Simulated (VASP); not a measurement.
# MoOs (P-6m2) in VASP: further runs

Runs on MoOs. Level: PBEsol. Tasks: single point, relaxation of cell and atoms.

Program: VASP 6.6.1. These are calculated values, not measurements. Logs are shortened: lines on timing, memory, paths and dates and some standing lists are left out, and cuts for length are marked.

### Step 1. Starting point

The structure is hexagonal, space group P-6m2 (No. 187). Conventional cell: a = 2.752 Å, b = 2.752 Å, c = 4.443 Å, α = 90.00°, β = 90.00°, γ = 120.00°. Around Mo (site symmetry -6m2) lie 6 Os at 2.73 Å and 6 Mo at 2.75 Å. Os (site symmetry -6m2) has 6 Mo at 2.73 Å and 6 Os at 2.75 Å as nearest neighbours.

The cell comes from a database or a generator and needn't be the stable form of this composition.

### Step 2. Single point, PBEsol

INCAR

```
  PREC = Accurate
  ENCUT = 520
  EDIFF = 1E-7
  ISMEAR = 1
  SIGMA = 0.15
  LREAL = False
  LASPH = True
  NELM = 100
  ALGO = Normal
  ISIF = 2
  LWAVE = False
  LCHARG = False
  GGA = PS
  NBANDS = 18
```

KPOINTS

```
regular mesh
0
Gamma
  14 14 8
```

POSCAR

```
MoOs
1.0
    2.7524187134      0.0000000000      0.0000000000
   -1.3762093567      2.3836645277      0.0000000000
    0.0000000000      0.0000000000      4.4428308953
Mo Os
1 1
Direct
    0.6666666667      0.3333333333      0.5000000000
    0.3333333333      0.6666666667      0.0000000000
```

Potentials or basis: VASP PAW PBE potentials, release 64 (Mo_sv, Os).

Command:

```console
$ cat potpaw_PBE.64/Mo_sv/POTCAR potpaw_PBE.64/Os/POTCAR > POTCAR
$ mpirun -np 1 vasp_std > vasp.out
```

OUTCAR:

```text
PREC = Accurate
   ENCUT = 520
   EDIFF = 1E-7
   ISMEAR = 1
   LREAL = False
   LASPH = True
   NELM = 100
   ISIF = 2
   GGA = PS

 ion  position               nearest neighbor table
   1  0.667  0.333  0.500-   2 2.73   2 2.73   2 2.73   2 2.73   2 2.73   2 2.73
   2  0.333  0.667  0.000-   1 2.73   1 2.73   1 2.73   1 2.73   1 2.73   1 2.73

  LATTYP: Found a hexagonal cell.
 ALAT       =     2.7524187134
 C/A-ratio  =     1.6141551697

  Lattice vectors:

 A1 = (   2.7524187134,   0.0000000000,   0.0000000000)
 A2 = (  -1.3762093567,   2.3836645277,   0.0000000000)
 A3 = (   0.0000000000,   0.0000000000,   4.4428308953)

Analysis of symmetry for initial positions (statically):
=====================================================================
 Subroutine PRICEL returns:
 Original cell was already a primitive cell.

 Routine SETGRP: Setting up the symmetry group for a
 hexagonal supercell.

 Subroutine GETGRP returns: Found 12 space group operations
 (whereof 12 operations were pure point group operations)
 out of a pool of 24 trial point group operations.

The static configuration has the point symmetry D_3h.

Analysis of symmetry for dynamics (positions and initial velocities):
=====================================================================
 Subroutine PRICEL returns:
 Original cell was already a primitive cell.

 Routine SETGRP: Setting up the symmetry group for a
 hexagonal supercell.

 Subroutine GETGRP returns: Found 12 space group operations
 (whereof 12 operations were pure point group operations)
 out of a pool of 24 trial point group operations.

The dynamic configuration has the point symmetry D_3h.

 Subroutine INISYM returns: Found 12 space group operations
 (whereof 12 operations are pure point group operations),
 and found     1 'primitive' translations

----------------------------------------------------------------------------------------

                                     Primitive cell

  volume of cell :      29.1487

  direct lattice vectors                    reciprocal lattice vectors
     2.752418713  0.000000000  0.000000000     0.363316815  0.209761061  0.000000000
    -1.376209357  2.383664528  0.000000000     0.000000000  0.419522122  0.000000000
     0.000000000  0.000000000  4.442830895     0.000000000  0.000000000  0.225081716

  length of vectors
     2.752418713  2.752418713  4.442830895     0.419522122  0.419522122  0.225081716

  position of ions in fractional coordinates (direct lattice)
     0.666666667  0.333333333  0.500000000
     0.333333333  0.666666667  0.000000000

  ion indices of the primitive-cell ions
   primitive index   ion index
                 1           1
                 2           2

----------------------------------------------------------------------------------------

 KPOINTS: regular mesh

Automatic generation of k-mesh.
 Grid dimensions read from file:
 generate k-points for:   14   14    8

 Generating k-lattice:

  Cartesian coordinates                     Fractional coordinates (reciprocal lattice)
     0.025951201  0.014982933  0.000000000     0.071428571  0.000000000  0.000000000
     0.000000000  0.029965866  0.000000000     0.000000000  0.071428571  0.000000000
     0.000000000  0.000000000  0.028135214     0.000000000  0.000000000  0.125000000

  Length of vectors
     0.029965866  0.029965866  0.028135214

  Shift w.r.t. Gamma in fractional coordinates (k-lattice)
     0.000000000  0.000000000  0.000000000

 Subroutine IBZKPT returns following result:
 ===========================================

 Found    120 irreducible k-points:

 Following reciprocal coordinates:
            Coordinates               Weight
  0.000000  0.000000  0.000000      1.000000
  0.071429  0.000000  0.000000      6.000000
  0.142857  0.000000  0.000000      6.000000
  0.214286 -0.000000  0.000000      6.000000
  0.285714  0.000000  0.000000      6.000000
  0.357143 -0.000000  0.000000      6.000000
[... 16 lines left out ...]
  0.285714  0.285714  0.000000      6.000000
  0.357143  0.285714  0.000000      6.000000
 [... further k-points ...]
   k-points           NKPTS =    120   k-points in BZ     NKDIM =    120   number of bands    NBANDS=     18
   number of dos      NEDOS =    301   number of ions     NIONS =      2
   total plane-waves  NPLWV =  14400
   dimension x,y,z NGX =    20 NGY =   20 NGZ =   36
   dimension x,y,z NGXF=    40 NGYF=   40 NGZF=   72
   ions per type =               1   1
   NGX,Y,Z   is equivalent  to a cutoff of  12.08, 12.08, 13.47 a.u.
   NGXF,Y,Z  is equivalent  to a cutoff of  24.16, 24.16, 26.94 a.u.
 SYSTEM =  unknown system
   PREC   = accura    normal or accurate (medium, high low for compatibility)
   ISTART =      0    job   : 0-new  1-cont  2-samecut
   ICHARG =      2    charge: 1-file 2-atom 10-const
   ISPIN  =      1    spin polarized calculation?
   LNONCOLLINEAR =      F non collinear calculations
   LSORBIT =      F    spin-orbit coupling
   LASPH  =      T    aspherical Exc in radial PAW
   ENCUT  =  520.0 eV  38.22 Ry    6.18 a.u.   5.12  5.12  8.26*2*pi/ulx,y,z
   NELM   =    100;   NELMIN=  2; NELMDL= -5     # of ELM steps
   EDIFF  = 0.1E-06   stopping-criterion for ELM
   LREAL  =      F    real-space projection
   EDIFFG = 0.1E-05   stopping-criterion for IOM
   NSW    =      0    number of steps for IOM
   IBRION =     -1    ionic relax: 0-MD 1-quasi-New 2-CG
   NFREE  =      0    steps in history (QN), initial steepest desc. (CG)
   ISIF   =      2    stress and relaxation
   ISYM   =      2    0-nonsym 1-usesym 2-fastsym
   POTIM  = 0.5000    time-step for ionic-motion
   TEBEG  =    0.0;   TEEND  =   0.0 temperature during run
   PSTRESS=    0.0 pullay stress
   NELECT =      22.0000    total number of electrons
   NUPDOWN=      -1.0000    fix difference up-down
   EMIN   =  10.00;   EMAX   =-10.00  energy-range for DOS
   EFERMI =   0.00;   METHOD = LEGACY
   ISMEAR =     1;   SIGMA  =   0.15  broadening in eV -4-tet -1-fermi 0-gaus
   EFERMI_NEDOS =   21; number of points for ismear=-14 and -15
   IALGO  =     38    algorithm
   IMIX   =      4    mixing-type and parameters
     AMIX     =   0.40;   BMIX     =  1.00
     AMIX_MAG =   1.60;   BMIX_MAG =  1.00
  volume/ion in A,a.u.               =      14.57        98.35
  Fermi-wavevector in a.u.,A,eV,Ry     =   1.490536  2.816705 30.228047  2.221699
  Thomas-Fermi vector in A             =   2.603306
   LORBIT       =      0    0 simple, 1 ext, 2 COOP (PROOUT), +10 PAW based schemes
   GGA     = PS    functional components
   LHFCALC =     F    Hartree Fock is set to
   AEXX    =    0.0000 exact exchange contribution
   IVDW    =     0    specifies the selected vdW correction
   LEPSILON=     F    determine dielectric tensor
   LRPA    =     F    only Hartree local field effects (RPA)
 non-spin polarized calculation
 Methfessel and Paxton  Order N= 1 SIGMA  =   0.15
  energy-cutoff  :      520.00
  volume of cell :       29.15
 maximum number of plane-waves:       795
   NGX = 11   NGY = 11   NGZ = 17

 number of electron      21.9999998 magnetization

 Free energy of the ion-electron system (eV)
  ---------------------------------------------------
  ext. energy  EPLUGINS =         0.00000000
  ---------------------------------------------------
  free energy    TOTEN  =       -23.87548674 eV

  energy without entropy =      -23.87515258  energy(sigma->0) =      -23.87537535

 E-fermi :  10.6841     XC(G=0): -13.9147

 val. band max:       10.6817505691   @ k =   0.3571   0.2857   0.2500
 cond. band min:      10.6896947030   @ k =   0.5000  -0.0000   0.3750
 fundamental gap:      0.0079441339
 Fermi energy:        10.6841358722

 k-point     1 :       0.0000    0.0000    0.0000
  band No.  band energies     occupation
      1     -49.8924      2.00000
      2     -24.0888      2.00000
      3     -23.2861      2.00000
      4     -23.2861      2.00000
      5       1.6885      2.00000
      6       4.8491      2.00000
[... 10 lines left out ...]
     17      21.3181      0.00000
     18      24.6106      0.00000

 k-point     2 :       0.0714    0.0000    0.0000
  band No.  band energies     occupation
      1     -49.8822      2.00000
      2     -24.0801      2.00000
      3     -23.3544      2.00000
      4     -23.3014      2.00000
      5       1.8948      2.00000
      6       5.0187      2.00000
[... 10 lines left out ...]
     17      21.3112      0.00000
     18      25.0413      0.00000

 k-point     3 :       0.1429    0.0000    0.0000
  band No.  band energies     occupation
      1     -49.8535      2.00000
      2     -24.0557      2.00000
      3     -23.5431      2.00000
      4     -23.3438      2.00000
      5       2.4806      2.00000
      6       5.4528      2.00000
[... 10 lines left out ...]
     17      21.2214      0.00000
     18      26.1464      0.00000

 k-point     4 :       0.2143   -0.0000    0.0000
  band No.  band energies     occupation
      1     -49.8118      2.00000
      2     -24.0201      2.00000
      3     -23.8095      2.00000
      4     -23.4045      2.00000
      5       3.3293      2.00000
      6       5.8539      2.00000
[... 375 lines left out ...]
      4     -23.8959      2.00000
      5       5.6390      2.00000
      6       5.8832      2.00000
[... 10 lines left out ...]
     17      20.4993      0.00000
     18      23.2689      0.00000

 k-point    23 :       0.2857    0.2857    0.0000
  band No.  band energies     occupation
      1     -49.6640      2.00000
      2     -24.3323      2.00000
      3     -23.9993      2.00000
      4     -23.8938      2.00000
      5       5.6591      2.00000
      6       6.3741      2.00000
[... 10 lines left out ...]
     17      20.1126      0.00000
     18      23.7170      0.00000

 k-point    24 :       0.3571    0.2857    0.0000
  band No.  band energies     occupation
      1     -49.6574      2.00000
      2     -24.2898      2.00000
      3     -24.0923      2.00000
      4     -23.8881      2.00000
      5       5.5898      2.00000
      6       6.5042      2.00000
[... 10 lines left out ...]
     17      19.3841      0.00000
     18      24.9667      0.00000

 [... further k-points ...]

------------------------ aborting loop because EDIFF is reached ----------------------------------------

  FORCE on cell =-STRESS in cart. coord.  units (eV):
  Direction    XX          YY          ZZ          XY          YZ          ZX
  --------------------------------------------------------------------------------------
  -------------------------------------------------------------------------------------
  Total        0.1005856      0.1005856      0.0944762     -0.0000000      0.0000000      0.0000000
  in kB        5.5287528      5.5287528      5.1929427     -0.0000000      0.0000000      0.0000000
  external PRESSURE =       5.4168161 kB  Pullay stress =       0.0000000 kB

 VOLUME and BASIS-vectors are now :
 -----------------------------------------------------------------------------
  energy-cutoff  :      520.00
  volume of cell :       29.15
      direct lattice vectors                 reciprocal lattice vectors
     2.752418713  0.000000000  0.000000000     0.363316815  0.209761061  0.000000000
    -1.376209357  2.383664528  0.000000000     0.000000000  0.419522122  0.000000000
     0.000000000  0.000000000  4.442830895     0.000000000  0.000000000  0.225081716

 POSITION                                       TOTAL-FORCE (eV/Angst)
 -----------------------------------------------------------------------------------
      1.37621      0.79455      2.22142         0.000000      0.000000      0.000000
     -0.00000      1.58911      0.00000        -0.000000      0.000000      0.000000
 -----------------------------------------------------------------------------------
    total drift:                               -0.000000      0.000000      0.000000

  FREE ENERGIE OF THE ION-ELECTRON SYSTEM (eV)
  ---------------------------------------------------
  free  energy   TOTEN  =       -23.8754867364 eV

  energy  without entropy=      -23.8751525760  energy(sigma->0) =      -23.87537535
```

It took 25 s on 1 thread of Intel Xeon 6975P-C (Granite Rapids), shared host; peak memory 0.18 GiB.

What came out:

| Property | Result |
| --- | --- |
| Free energy | -23.8755 eV |
| Pressure | 0.5 GPa |
| Band gap on the k mesh | none (metal or under the smearing width) |

Caveat: the PAW data sets were made with another functional, which shifts forces and pressure a little. The run has no spin-orbit coupling, so splittings on Os are missing.

(Part 1 of 2 ends here.)
